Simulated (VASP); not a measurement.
# MgRh (Pm-3m) in VASP: single point with PBEsol

Aim: the single point of MgRh with PBEsol.

Everything below comes from runs of VASP 6.6.1. Logs are shortened: lines on timing, memory, paths and dates and some standing lists are left out, and cuts for length are marked.

### Step 1. The crystal as given

Symmetry: Pm-3m, No. 221, cubic system. The conventional cell has a = 3.099 Å, b = 3.099 Å, c = 3.099 Å, α = 90.00°, β = 90.00°, γ = 90.00°. Around Mg (site symmetry m-3m) lie 8 Rh at 2.68 Å. Rh (site symmetry m-3m) is surrounded by 8 Mg at 2.68 Å.

### Step 2. Single point, PBEsol

The input, INCAR:

```
SYSTEM = MgRh
PREC = Accurate
ENCUT = 520
EDIFF = 1E-7
ISMEAR = 0
SIGMA = 0.1
LREAL = .False.
LASPH = .True.
NELM = 80
ALGO = Fast
ISIF = 2
LWAVE = .False.
LCHARG = .False.
GGA = PS
NBANDS = 16
```

The input, KPOINTS:

```
Automatic mesh
0
Gamma
  6 6 6
  0 0 0
```

The input, POSCAR:

```
MgRh
1.0
    3.0992000000      0.0000000000      0.0000000000
    0.0000000000      3.0992000000      0.0000000000
    0.0000000000      0.0000000000      3.0992000000
Mg Rh
1 1
Direct
    0.0000000000      0.0000000000      0.0000000000
    0.5000000000      0.5000000000      0.5000000000
```

Potentials or basis: VASP PAW PBE potentials, release 64 (Mg, Rh_pv).

Run with:

```
> cat potpaw_PBE.64/Mg/POTCAR potpaw_PBE.64/Rh_pv/POTCAR > POTCAR
> mpirun -np 1 vasp_std > vasp.out
```

OUTCAR:

```text
SYSTEM = MgRh
   PREC = Accurate
   ENCUT = 520
   EDIFF = 1E-7
   ISMEAR = 0
   LREAL = .False.
   LASPH = .True.
   NELM = 80
   ISIF = 2
   GGA = PS

 ion  position               nearest neighbor table
   1  0.000  0.000  0.000-   2 2.68   2 2.68   2 2.68   2 2.68   2 2.68   2 2.68   2 2.68   2 2.68

   2  0.500  0.500  0.500-   1 2.68   1 2.68   1 2.68   1 2.68   1 2.68   1 2.68   1 2.68   1 2.68

  LATTYP: Found a simple cubic cell.
 ALAT       =     3.0992000000

  Lattice vectors:

 A1 = (   3.0992000000,   0.0000000000,   0.0000000000)
 A2 = (   0.0000000000,   3.0992000000,   0.0000000000)
 A3 = (   0.0000000000,   0.0000000000,   3.0992000000)

Analysis of symmetry for initial positions (statically):
=====================================================================
 Subroutine PRICEL returns:
 Original cell was already a primitive cell.

 Routine SETGRP: Setting up the symmetry group for a
 simple cubic supercell.

 Subroutine GETGRP returns: Found 48 space group operations
 (whereof 48 operations were pure point group operations)
 out of a pool of 48 trial point group operations.

The static configuration has the point symmetry O_h .

Analysis of symmetry for dynamics (positions and initial velocities):
=====================================================================
 Subroutine PRICEL returns:
 Original cell was already a primitive cell.

 Routine SETGRP: Setting up the symmetry group for a
 simple cubic supercell.

 Subroutine GETGRP returns: Found 48 space group operations
 (whereof 48 operations were pure point group operations)
 out of a pool of 48 trial point group operations.

The dynamic configuration has the point symmetry O_h .

 Subroutine INISYM returns: Found 48 space group operations
 (whereof 48 operations are pure point group operations),
 and found     1 'primitive' translations

----------------------------------------------------------------------------------------

                                     Primitive cell

  volume of cell :      29.7679

  direct lattice vectors                    reciprocal lattice vectors
     3.099200000  0.000000000  0.000000000     0.322663913  0.000000000  0.000000000
     0.000000000  3.099200000  0.000000000     0.000000000  0.322663913  0.000000000
     0.000000000  0.000000000  3.099200000     0.000000000  0.000000000  0.322663913

  length of vectors
     3.099200000  3.099200000  3.099200000     0.322663913  0.322663913  0.322663913

  position of ions in fractional coordinates (direct lattice)
[... 76 lines left out ...]
   EDIFFG = 0.1E-05   stopping-criterion for IOM
   NSW    =      0    number of steps for IOM
   IBRION =     -1    ionic relax: 0-MD 1-quasi-New 2-CG
   NFREE  =      0    steps in history (QN), initial steepest desc. (CG)
   ISIF   =      2    stress and relaxation
   ISYM   =      2    0-nonsym 1-usesym 2-fastsym
   POTIM  = 0.5000    time-step for ionic-motion
   TEBEG  =    0.0;   TEEND  =   0.0 temperature during run
   PSTRESS=    0.0 pullay stress
   NELECT =      17.0000    total number of electrons
   NUPDOWN=      -1.0000    fix difference up-down
   EMIN   =  10.00;   EMAX   =-10.00  energy-range for DOS
   EFERMI =   0.00;   METHOD = LEGACY
   ISMEAR =     0;   SIGMA  =   0.10  broadening in eV -4-tet -1-fermi 0-gaus
   EFERMI_NEDOS =   21; number of points for ismear=-14 and -15
   IALGO  =     68    algorithm
   IMIX   =      4    mixing-type and parameters
     AMIX     =   0.40;   BMIX     =  1.00
     AMIX_MAG =   1.60;   BMIX_MAG =  1.00
  volume/ion in A,a.u.               =      14.88       100.44
  Fermi-wavevector in a.u.,A,eV,Ry     =   1.358235  2.566692 25.100054  1.844802
  Thomas-Fermi vector in A             =   2.485085
   LORBIT       =      0    0 simple, 1 ext, 2 COOP (PROOUT), +10 PAW based schemes
   GGA     = PS    functional components
   LHFCALC =     F    Hartree Fock is set to
   AEXX    =    0.0000 exact exchange contribution
   IVDW    =     0    specifies the selected vdW correction
   LEPSILON=     F    determine dielectric tensor
   LRPA    =     F    only Hartree local field effects (RPA)
 non-spin polarized calculation
 RMM-DIIS sequential band-by-band and
 Gauss-broadening in eV      SIGMA  =   0.10
  energy-cutoff  :      520.00
  volume of cell :       29.77
 maximum number of plane-waves:       840
 NGX is ok and might be reduce to    24
   NGX = 11   NGY = 11   NGZ = 11

 number of electron      17.0000011 magnetization

 Free energy of the ion-electron system (eV)
  ---------------------------------------------------
  ext. energy  EPLUGINS =         0.00000000
  ---------------------------------------------------
  free energy    TOTEN  =       -10.67471295 eV

  energy without entropy =      -10.67059265  energy(sigma->0) =      -10.67265280

 E-fermi :   6.5582     XC(G=0): -11.8104

 val. band max:        6.4916252253   @ k =   0.1667   0.0000   0.0000
 cond. band min:       6.5630689918   @ k =   0.3333   0.0000   0.0000
 fundamental gap:      0.0714437665
 Fermi energy:         6.5581885188

 k-point     1 :       0.0000    0.0000    0.0000
  band No.  band energies     occupation
      1     -38.4583      2.00000
      2     -38.4583      2.00000
      3     -38.4583      2.00000
      4      -0.4052      2.00000
      5       3.7392      2.00000
      6       3.7392      2.00000
[... 357 lines left out ...]
      3     -38.5326      2.00000
      4       3.5207      2.00000
      5       3.5207      2.00000
      6       3.5207      2.00000
[... 8 lines left out ...]
     15      15.7774      0.00000
     16      16.7450      0.00000

------------------------ aborting loop because EDIFF is reached ----------------------------------------

  FORCE on cell =-STRESS in cart. coord.  units (eV):
  Direction    XX          YY          ZZ          XY          YZ          ZX
  --------------------------------------------------------------------------------------
  -------------------------------------------------------------------------------------
  Total       -0.4277282     -0.4277282     -0.4277282     -0.0000000      0.0000000      0.0000000
  in kB      -23.0212874    -23.0212874    -23.0212874     -0.0000000      0.0000000      0.0000000
  external PRESSURE =     -23.0212874 kB  Pullay stress =       0.0000000 kB

 VOLUME and BASIS-vectors are now :
 -----------------------------------------------------------------------------
  energy-cutoff  :      520.00
  volume of cell :       29.77
      direct lattice vectors                 reciprocal lattice vectors
     3.099200000  0.000000000  0.000000000     0.322663913  0.000000000  0.000000000
     0.000000000  3.099200000  0.000000000     0.000000000  0.322663913  0.000000000
     0.000000000  0.000000000  3.099200000     0.000000000  0.000000000  0.322663913

 POSITION                                       TOTAL-FORCE (eV/Angst)
 -----------------------------------------------------------------------------------
      0.00000      0.00000      0.00000         0.000000      0.000000      0.000000
      1.54960      1.54960      1.54960         0.000000      0.000000      0.000000
 -----------------------------------------------------------------------------------
    total drift:                                0.000000     -0.000000     -0.000000

  FREE ENERGIE OF THE ION-ELECTRON SYSTEM (eV)
  ---------------------------------------------------
  free  energy   TOTEN  =       -10.6747129494 eV

  energy  without entropy=      -10.6705926507  energy(sigma->0) =      -10.67265280
```

It took 6.8 s on 1 thread of AMD EPYC 9R45 (Zen 5), shared host; peak memory 0.11 GiB.

What came out:

* Free energy: -10.6747 eV
* Pressure: -2.3 GPa
* Band gap on the k mesh: none (metal or under the smearing width)

Levels at points of the mesh, in eV from the Fermi level:
```tsv
k point	band 4	band 5	band 6	band 7	band 8	band 9	band 10	band 11	band 12	band 13
(0.00, 0.00, 0.00)	-6.96	-2.82	-2.82	-0.10	-0.10	-0.10	8.35	8.35	8.35	11.51
(0.50, 0.00, 0.00)	-4.09	-2.55	-2.32	-1.15	-1.15	0.04	1.79	9.28	11.77	11.77
(0.50, 0.50, 0.00)	-3.78	-2.45	-0.99	-0.99	0.73	0.73	0.79	4.62	7.43	14.53
(0.50, 0.50, 0.50)	-3.04	-3.04	-3.04	0.85	0.85	4.61	4.61	4.61	7.54	9.22
```

Caveat: the PAW data sets were made with another functional, which shifts forces and pressure a little.
